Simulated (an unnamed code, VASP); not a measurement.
# SiC: VASP beside the unnamed code, part 2 of 2

One calculation is typed for both programs; each brings its own data sets. How far apart do they land? The cell is taken from a series of runs on this material, whose earlier steps may have relaxed, scaled, displaced or heated it; both programs get it as it stands.

VASP 6.6.1 and the unnamed code.

So far: Set-up; the unnamed code: zone-centre phonons, PBE with D3(BJ).

## Step 3: VASP: zone-centre phonons, PBE with D3(BJ)

Level of this step: PBE with D3(BJ); plane waves and PAW (Si, C) (VASP).

The same cell, functional and mesh now go to VASP, with its own data sets.

Lines of VASP's logs that name or quote its potential files are left out.

The input, INCAR:

```
SYSTEM = SiC
PREC = Accurate
ENCUT = 600
EDIFF = 1E-08
NELM = 120
ISMEAR = 0
SIGMA = 0.01
LREAL = .FALSE.
ALGO = Normal
GGA = PE
IVDW = 12
NBANDS = 24
LORBIT = 11
LWAVE = .FALSE.
LCHARG = .FALSE.
ISIF = 2
IBRION = 6
NFREE = 2
POTIM = 0.015
NSW = 1
LASPH = .TRUE.
GGA_COMPAT = .FALSE.
EFERMI = MIDGAP
KPAR = 2
```

The input, POSCAR:

```
SiC
1.0
    3.0723019921      0.0000000000      0.0000000000
   -1.5361509961      2.6606915733      0.0000000000
    0.0000000000      0.0000000000     10.0570049348
Si C
4 4
Direct
    0.6666666666      0.3333333332      0.9378311392
    0.3333333332      0.6666666666      0.4378311392
    0.9999999999      0.9999999999      0.6879106309
    0.9999999999      0.9999999999      0.1879106309
    0.6666666666      0.3333333332      0.7498127515
    0.3333333332      0.6666666666      0.2498127515
    0.9999999999      0.9999999999      0.5004444784
    0.9999999999      0.9999999999      0.0004444784
```

The input, KPOINTS:

```
Automatic mesh
0
Gamma
9 9 4
0 0 0
```

Potentials, in the order of the species: Si and C (PBE family, release 64).

On the command line:

```sh
> mpirun -np 2 vasp_std
```

Numbers of over 12 decimals in the logs are rounded to 6 here.

Output:

```text
[banner, memory and clock lines left out]
running    2 mpi-ranks, on    1 nodes
 distrk:  each k-point on    1 cores,    2 groups
 distr:  one band on    1 cores,    1 groups

 POSCAR found type information on POSCAR SiC
 POSCAR found :  2 types and       8 ions
 LDA part: xc-table for (Slater+PW92), standard interpolation
 POSCAR, INCAR and KPOINTS ok, starting setup
 FFT: planning ... GRIDC
 FFT: planning ... GRID_SOFT
 FFT: planning ... GRID
 WAVECAR not read
 entering main loop
       N       E                     dE             d eps       ncg     rms          rms(c)
DAV:   1     0.888046484811E+02    0.88805E+02   -0.15951E+04  1728   0.135E+03
DAV:   2    -0.600185609559E+02   -0.14882E+03   -0.13785E+03  2352   0.212E+02
DAV:   3    -0.676166115217E+02   -0.75981E+01   -0.75504E+01  2304   0.461E+01
DAV:   4    -0.677192502120E+02   -0.10264E+00   -0.10254E+00  2224   0.625E+00
DAV:   5    -0.677212098351E+02   -0.19596E-02   -0.19593E-02  2296   0.821E-01    0.178E+01
DAV:   6    -0.604393911695E+02    0.72818E+01   -0.21351E+01  2224   0.210E+01    0.796E+00
DAV:   7    -0.602612788410E+02    0.17811E+00   -0.21176E+00  2368   0.676E+00    0.340E+00
DAV:   8    -0.602304511366E+02    0.30828E-01   -0.12110E-01  2096   0.175E+00    0.985E-01
DAV:   9    -0.602277827189E+02    0.26684E-02   -0.17513E-02  2248   0.743E-01    0.163E-01
DAV:  10    -0.602282631870E+02   -0.48047E-03   -0.13783E-03  2208   0.196E-01    0.783E-02
DAV:  11    -0.602283426822E+02   -0.79495E-04   -0.19191E-04  2200   0.915E-02    0.161E-02
DAV:  12    -0.602283448603E+02   -0.21781E-05   -0.84419E-06  2216   0.162E-02    0.571E-03
DAV:  13    -0.602283457577E+02   -0.89746E-06   -0.55022E-07  2272   0.434E-03    0.210E-03
DAV:  14    -0.602283459410E+02   -0.18324E-06   -0.20342E-08  1696   0.940E-04    0.121E-03
DAV:  15    -0.602283459379E+02    0.30632E-08   -0.17549E-08  1696   0.783E-04
   1 F= -.62651643E+02 E0= -.62651643E+02  d E =0.000000E+00
[... from here on, the cycles between the ionic steps are left out ...]
   2 F= -.62649379E+02 E0= -.62649379E+02  d E =0.000000E+00
   3 F= -.62649379E+02 E0= -.62649379E+02  d E =0.000000E+00
   9 F= -.62648155E+02 E0= -.62648155E+02  d E =0.000000E+00
  10 F= -.62649406E+02 E0= -.62649406E+02  d E =0.000000E+00
  11 F= -.62649406E+02 E0= -.62649406E+02  d E =0.000000E+00
  12 F= -.62648567E+02 E0= -.62648567E+02  d E =0.000000E+00
  13 F= -.62648655E+02 E0= -.62648655E+02  d E =0.000000E+00
  14 F= -.62649409E+02 E0= -.62649409E+02  d E =0.000000E+00
  15 F= -.62649409E+02 E0= -.62649409E+02  d E =0.000000E+00
  16 F= -.62648525E+02 E0= -.62648525E+02  d E =0.000000E+00
 Finite differences progress:
  Degree of freedom:   8/  8
  Displacement:        1/  2
  Total:              15/ 16
 bond charge predicted
       N       E                     dE             d eps       ncg     rms          rms(c)
DAV:   1    -0.602291216658E+02   -0.39039E-02   -0.19452E+00  2104   0.864E+00    0.394E-01
DAV:   2    -0.602260860418E+02    0.30356E-02   -0.18904E-02  2744   0.977E-01    0.152E-01
DAV:   3    -0.602252471482E+02    0.83889E-03   -0.28465E-03  2736   0.452E-01    0.537E-02
DAV:   4    -0.602253194367E+02   -0.72288E-04   -0.12312E-03  2616   0.209E-01    0.458E-02
DAV:   5    -0.602253126901E+02    0.67466E-05   -0.32760E-05  2720   0.355E-02    0.251E-02
DAV:   6    -0.602253097124E+02    0.29777E-05   -0.18677E-05  2640   0.253E-02    0.506E-03
DAV:   7    -0.602253090963E+02    0.61602E-06   -0.24921E-06  3096   0.119E-02    0.246E-03
DAV:   8    -0.602253091353E+02   -0.38923E-07   -0.85051E-07  2552   0.505E-03    0.123E-03
DAV:   9    -0.602253091329E+02    0.23997E-08   -0.39013E-08  2592   0.126E-03
  17 F= -.62648598E+02 E0= -.62648598E+02  d E =0.000000E+00
 Finite differences progress:
  Degree of freedom:   8/  8
  Displacement:        2/  2
  Total:              16/ 16
```

From OUTCAR (step 3):

```text
ion  position               nearest neighbor table
   1  0.667  0.333  0.938-   8 1.88   8 1.88   8 1.88   5 1.89   3 3.08   3 3.08   3 3.08   4 3.08
                             4 3.08   4 3.08
   2  0.333  0.667  0.438-   7 1.88   7 1.88   7 1.88   6 1.89   4 3.08   4 3.08   4 3.08   3 3.08
                             3 3.08   3 3.08
   3  1.000  1.000  0.688-   5 1.88   5 1.88   5 1.88   7 1.89   1 3.08   1 3.08   1 3.08   2 3.08
                             2 3.08   2 3.08
   4  1.000  1.000  0.188-   6 1.88   6 1.88   6 1.88   8 1.89   2 3.08   2 3.08   2 3.08   1 3.08
                             1 3.08   1 3.08
   5  0.667  0.333  0.750-   3 1.88   3 1.88   3 1.88   1 1.89
   6  0.333  0.667  0.250-   4 1.88   4 1.88   4 1.88   2 1.89
   7  1.000  1.000  0.500-   2 1.88   2 1.88   2 1.88   3 1.89
   8  1.000  1.000  0.000-   1 1.88   1 1.88   1 1.88   4 1.89

  LATTYP: Found a hexagonal cell.
 ALAT       =     3.0723019921
 C/A-ratio  =     3.2734428323

 Subroutine GETGRP returns: Found 12 space group operations
 (whereof  6 operations were pure point group operations)

The static configuration has the point symmetry C_3v.
 The point group associated with its full space group is C_6v.

 Found     36 irreducible k-points:

   k-points           NKPTS =     36   k-points in BZ     NKDIM =     36   number of bands    NBANDS=     24

   dimension x,y,z NGX =    28 NGY =   28 NGZ =   80
   dimension x,y,z NGXF=    56 NGYF=   56 NGZF=  160

   ENCUT  =  600.0 eV  44.10 Ry    6.64 a.u.   6.14  6.14 20.09*2*pi/ulx,y,z

   NELECT =      32.0000    total number of electrons

 k-points in reciprocal lattice and weights: Automatic mesh
   0.00000000  0.00000000  0.00000000       0.003
   0.11111111 -0.00000000  0.00000000       0.019
   0.22222222  0.00000000  0.00000000       0.019
   0.33333333 -0.00000000  0.00000000       0.019
   0.44444444  0.00000000  0.00000000       0.019
   0.11111111  0.11111111  0.00000000       0.019
   0.22222222  0.11111111  0.00000000       0.037
   0.33333333  0.11111111  0.00000000       0.037
   0.44444444  0.11111111  0.00000000       0.019
[...]
0.33333333  0.22222222  0.50000000       0.037
   0.33333333  0.33333333  0.50000000       0.006

 Edisp (eV)   -2.42331

 average (electrostatic) potential at core
       1 -80.3106       2 -80.2896       3 -80.3046       4 -80.2357       5 -44.6893
       6 -44.6190       7 -44.7299       8 -44.7164

 E-fermi :   9.4164

 k-point     1 :       0.0000    0.0000    0.0000
  band No.  band energies     occupation
    ...
     12       7.6670      2.00000
     13       7.6670      2.00000
     14       8.2195      2.00000
     15       8.2426      2.00000
     16       8.2426      2.00000
     17      13.3928      0.00000
     18      13.9673      0.00000
     19      14.6096      0.00000
     20      14.6259      0.00000
     21      15.2543      0.00000
    ...

 k-point     2 :       0.1111   -0.0000    0.0000
  band No.  band energies     occupation
    ...
     12       7.2646      2.00000
     13       7.3760      2.00000
     14       7.4767      2.00000
     15       8.0750      2.00000
     16       8.1434      2.00000
     17      13.6501      0.00000
     18      14.2961      0.00000
     19      14.3359      0.00000
     20      14.9428      0.00000
     21      15.1537      0.00000
    ...

 k-point     3 :       0.2222    0.0000    0.0000
  band No.  band energies     occupation
    ...
     12       5.9595      2.00000
     13       6.7065      2.00000
     14       6.7780      2.00000
     15       7.6070      2.00000
     16       7.7991      2.00000
     17      12.3618      0.00000
     18      12.9516      0.00000
     19      13.5624      0.00000
     20      14.6885      0.00000
[...]
1.53615      2.66069      5.01797         0.000000      0.000000      0.402333
      1.53615      2.66069      0.00447        -0.000000      0.000000     -0.035851
 -----------------------------------------------------------------------------------
    total drift:                                0.000000      0.000000      0.000038

  FREE ENERGIE OF THE ION-ELECTRON SYSTEM (eV)
  ---------------------------------------------------
  free  energy   TOTEN  =       -62.6485977647 eV

  energy  without entropy=      -62.6485977647  energy(sigma->0) =      -62.64859776

 Eigenvectors and eigenvalues of the dynamical matrix
 ----------------------------------------------------

   1 f  =   27.419363 THz   172.280937 2PiTHz  914.611491 cm-1   113.397321 meV
             X         Y         Z           dx          dy          dz
      1.536151  0.886897  9.431772    -0.000000   -0.000000   -0.181684
     -0.000000  1.773794  4.403270     0.000000   -0.000000    0.181684
      1.536151  2.660692  6.918321     0.000000   -0.000000    0.292905
      1.536151  2.660692  1.889818    -0.000000   -0.000000   -0.292905
      1.536151  0.886897  7.540871    -0.000000    0.000000   -0.169726
     -0.000000  1.773794  2.512368    -0.000000    0.000000    0.169726
      1.536151  2.660692  5.032973    -0.000000    0.000000   -0.593625
      1.536151  2.660692  0.004470     0.000000    0.000000    0.593625

   2 f  =   27.165750 THz   170.687439 2PiTHz  906.151872 cm-1   112.348463 meV
             X         Y         Z           dx          dy          dz
      1.536151  0.886897  9.431772    -0.000000    0.000000    0.293591
     -0.000000  1.773794  4.403270     0.000000   -0.000000   -0.293591
      1.536151  2.660692  6.918321     0.000000   -0.000000    0.186290
      1.536151  2.660692  1.889818     0.000000    0.000000   -0.186290
      1.536151  0.886897  7.540871    -0.000000    0.000000   -0.591442
     -0.000000  1.773794  2.512368    -0.000000   -0.000000    0.591442
      1.536151  2.660692  5.032973    -0.000000    0.000000    0.171164
      1.536151  2.660692  0.004470     0.000000   -0.000000   -0.171164

   3 f  =   25.017730 THz   157.191035 2PiTHz  834.501657 cm-1   103.464972 meV
             X         Y         Z           dx          dy          dz
      1.536151  0.886897  9.431772     0.000000    0.000000   -0.011943
     -0.000000  1.773794  4.403270     0.000000    0.000000   -0.011943
      1.536151  2.660692  6.918321     0.000000    0.000000   -0.015506
      1.536151  2.660692  1.889818     0.000000    0.000000   -0.015506
      1.536151  0.886897  7.540871    -0.000000   -0.000000   -0.478389
     -0.000000  1.773794  2.512368    -0.000000   -0.000000   -0.478389
      1.536151  2.660692  5.032973    -0.000000   -0.000000    0.520347
      1.536151  2.660692  0.004470    -0.000000   -0.000000    0.520347

   4 f  =   23.844292 THz   149.818105 2PiTHz  795.359970 cm-1    98.612024 meV
             X         Y         Z           dx          dy          dz
      1.536151  0.886897  9.431772     0.114159   -0.252005   -0.000000
     -0.000000  1.773794  4.403270     0.114159   -0.252005    0.000000
      1.536151  2.660692  6.918321     0.111674   -0.246520   -0.000000
      1.536151  2.660692  1.889818     0.111674   -0.246520    0.000000
      1.536151  0.886897  7.540871    -0.169976    0.375220   -0.000000
     -0.000000  1.773794  2.512368    -0.169976    0.375220   -0.000000
      1.536151  2.660692  5.032973    -0.175328    0.387035    0.000000
      1.536151  2.660692  0.004470    -0.175328    0.387035    0.000000

   5 f  =   23.844292 THz   149.818105 2PiTHz  795.359970 cm-1    98.612024 meV
             X         Y         Z           dx          dy          dz
      1.536151  0.886897  9.431772     0.252005    0.114159    0.000000
     -0.000000  1.773794  4.403270     0.252005    0.114159    0.000000
      1.536151  2.660692  6.918321     0.246520    0.111674    0.000000
      1.536151  2.660692  1.889818     0.246520    0.111674    0.000000
      1.536151  0.886897  7.540871    -0.375220   -0.169976    0.000000
     -0.000000  1.773794  2.512368    -0.375220   -0.169976   -0.000000
      1.536151  2.660692  5.032973    -0.387035   -0.175328   -0.000000
      1.536151  2.660692  0.004470    -0.387035   -0.175328   -0.000000

   6 f  =   23.513875 THz   147.742032 2PiTHz  784.338431 cm-1    97.245528 meV
             X         Y         Z           dx          dy          dz
      1.536151  0.886897  9.431772    -0.106279    0.234613   -0.000000
     -0.000000  1.773794  4.403270     0.106279   -0.234613   -0.000000
      1.536151  2.660692  6.918321    -0.109090    0.240817   -0.000000
      1.536151  2.660692  1.889818     0.109090   -0.240817   -0.000000
      1.536151  0.886897  7.540871     0.197820   -0.436690    0.000000
     -0.000000  1.773794  2.512368    -0.197820    0.436690    0.000000
      1.536151  2.660692  5.032973    -0.151013    0.333365    0.000000
      1.536151  2.660692  0.004470     0.151013   -0.333365    0.000000

   7 f  =   23.513875 THz   147.742032 2PiTHz  784.338431 cm-1    97.245528 meV
             X         Y         Z           dx          dy          dz
      1.536151  0.886897  9.431772     0.234613    0.106279   -0.000000
     -0.000000  1.773794  4.403270    -0.234613   -0.106279   -0.000000
      1.536151  2.660692  6.918321     0.240817    0.109090   -0.000000
      1.536151  2.660692  1.889818    -0.240817   -0.109090   -0.000000
      1.536151  0.886897  7.540871    -0.436690   -0.197820    0.000000
     -0.000000  1.773794  2.512368     0.436690    0.197820    0.000000
      1.536151  2.660692  5.032973     0.333365    0.151013    0.000000
      1.536151  2.660692  0.004470    -0.333365   -0.151013    0.000000

   8 f  =   23.395885 THz   147.000683 2PiTHz  780.402732 cm-1    96.757564 meV
             X         Y         Z           dx          dy          dz
      1.536151  0.886897  9.431772     0.000000    0.000000   -0.282115
     -0.000000  1.773794  4.403270    -0.000000   -0.000000   -0.282115
      1.536151  2.660692  6.918321     0.000000   -0.000000   -0.264433
      1.536151  2.660692  1.889818     0.000000    0.000000   -0.264433
      1.536151  0.886897  7.540871    -0.000000    0.000000    0.442905
     -0.000000  1.773794  2.512368    -0.000000   -0.000000    0.442905
      1.536151  2.660692  5.032973     0.000000    0.000000    0.392837
      1.536151  2.660692  0.004470    -0.000000   -0.000000    0.392837

   9 f  =   23.272667 THz   146.226481 2PiTHz  776.292622 cm-1    96.247975 meV
             X         Y         Z           dx          dy          dz
      1.536151  0.886897  9.431772    -0.110016    0.242862    0.000000
     -0.000000  1.773794  4.403270     0.110016   -0.242862    0.000000
      1.536151  2.660692  6.918321     0.108461   -0.239428    0.000000
      1.536151  2.660692  1.889818    -0.108461    0.239428    0.000000
      1.536151  0.886897  7.540871    -0.149747    0.330568   -0.000000
     -0.000000  1.773794  2.512368     0.149747   -0.330568   -0.000000
      1.536151  2.660692  5.032973    -0.197085    0.435067   -0.000000
      1.536151  2.660692  0.004470     0.197085   -0.435067   -0.000000

  10 f  =   23.272667 THz   146.226481 2PiTHz  776.292622 cm-1    96.247975 meV
             X         Y         Z           dx          dy          dz
      1.536151  0.886897  9.431772     0.242862    0.110016    0.000000
     -0.000000  1.773794  4.403270    -0.242862   -0.110016    0.000000
      1.536151  2.660692  6.918321    -0.239428   -0.108461    0.000000
      1.536151  2.660692  1.889818     0.239428    0.108461    0.000000
      1.536151  0.886897  7.540871     0.330568    0.149747   -0.000000
     -0.000000  1.773794  2.512368    -0.330568   -0.149747   -0.000000
      1.536151  2.660692  5.032973     0.435067    0.197085   -0.000000
      1.536151  2.660692  0.004470    -0.435067   -0.197085   -0.000000

  11 f  =   23.038097 THz   144.752631 2PiTHz  768.468188 cm-1    95.277869 meV
             X         Y         Z           dx          dy          dz
      1.536151  0.886897  9.431772    -0.103570    0.228629    0.000000
     -0.000000  1.773794  4.403270    -0.103570    0.228629   -0.000000
      1.536151  2.660692  6.918321     0.106776   -0.235708    0.000000
      1.536151  2.660692  1.889818     0.106776   -0.235708    0.000000
    [... 144 further lines ...]
     -0.000000  1.773794  2.512368    -0.000000    0.000000   -0.273655
      1.536151  2.660692  5.032973    -0.000000    0.000000   -0.273664
      1.536151  2.660692  0.004470    -0.000000    0.000000   -0.273664

 ELASTIC MODULI CONTR FROM IONIC RELAXATION (kBar)
 Direction    XX          YY          ZZ          XY          YZ          ZX
 --------------------------------------------------------------------------------
 XX        -502.4946    282.1061    216.1066      0.0000      0.0000      0.0000
 YY         282.1061   -502.4946    216.1066      0.0000     -0.0000     -0.0000
 ZZ         216.1066    216.1066   -424.9962     -0.0000     -0.0000      0.0000
 XY           0.0000      0.0000     -0.0000   -392.3004      0.0000     -0.0000
 YZ           0.0000      0.0000     -0.0000      0.0000   -124.8587      0.0000
 ZX           0.0000     -0.0000      0.0000     -0.0000      0.0000   -124.8587
 --------------------------------------------------------------------------------

 total charge
# of ion       s       p       d       tot
------------------------------------------
    1        0.708   0.977   0.000   1.686
    2        0.708   0.977   0.000   1.686
    3        0.708   0.972   0.000   1.680
    4        0.708   0.972   0.000   1.680
    5        0.837   1.718   0.000   2.555
    6        0.837   1.718   0.000   2.555
    7        0.837   1.715   0.000   2.552
    8        0.837   1.715   0.000   2.552
--------------------------------------------------
tot          6.181  10.764   0.000  16.946
```

The last energy, forces, stress and levels in OUTCAR belong to the last displaced cell, not to the cell of POSCAR.

Levels, forces or a CONTCAR printed for this step are those of its last displaced cell, not of the structure at rest.

## Step 4: Side by side

Known differences besides the potentials themselves: fixed occupations in the unnamed code, narrow Gaussian smearing in VASP; the cutoff is 420 eV in the unnamed code and 600 eV in VASP; the unnamed code takes the dispersion share of the force constants at frozen C6 weights, VASP differentiates the full forces; VASP uses finite displacements, the unnamed code perturbation theory. Total energies have different zeros and are not compared.

Both answers:

```tsv
quantity	unnamed code	VASP	difference
optical mode 1 to 2 (cm⁻¹)	190.4	190.7	-0.15 %
optical mode 3 to 4 (cm⁻¹)	198.4	198.8	-0.17 %
optical mode 5 to 6 (cm⁻¹)	256.9	257.4	-0.18 %
optical mode 7 (cm⁻¹)	397.9	398.2	-0.06 %
optical mode 8 (cm⁻¹)	405.9	406.0	-0.02 %
optical mode 9 (cm⁻¹)	604.9	603.9	+0.16 %
optical mode 10 to 11 (cm⁻¹)	768.8	768.5	+0.04 %
optical mode 12 to 13 (cm⁻¹)	776.6	776.3	+0.05 %
optical mode 14 (cm⁻¹)	780.7	780.4	+0.03 %
optical mode 15 to 16 (cm⁻¹)	784.8	784.3	+0.05 %
optical mode 17 to 18 (cm⁻¹)	795.8	795.4	+0.06 %
optical mode 19 (cm⁻¹)	834.4	834.5	-0.01 %
optical mode 20 (cm⁻¹)	907.8	906.2	+0.18 %
optical mode 21 (cm⁻¹)	916.3	914.6	+0.18 %
```

Modes are paired by rising frequency, not by their patterns, so a pair may set unlike modes beside each other; they are those without the splitting of longitudinal modes.

## Step 5: Outcome

```
r.m.s. difference of the optical zone-centre modes, each program's sorted by frequency (zone-centre phonons, PBE with D3(BJ)) : 0.63 cm⁻¹
```

The r.m.s. difference of the optical zone-centre modes, each program's sorted by frequency is 0.63 cm⁻¹ (zone-centre phonons, PBE with D3(BJ)). Such differences can come from data sets, numerical settings and the points named under the comparisons, not from the functional's error against experiment.

[Lines on the potential files, build, host, timing and source positions are cut from VASP's logs without a mark.]

[Logs are printed without paths, hosts, clocks, repeated set-up lines and the standing remarks that a program may print on its own settings, such as how far it seeks lower states.]

[Hosts, paths, dates, database ids (printed as entryN), source tags and the programs' standing remarks are cut or masked in the printed files.]

[VASP runs that did not converge can be left out without a line of their own.]
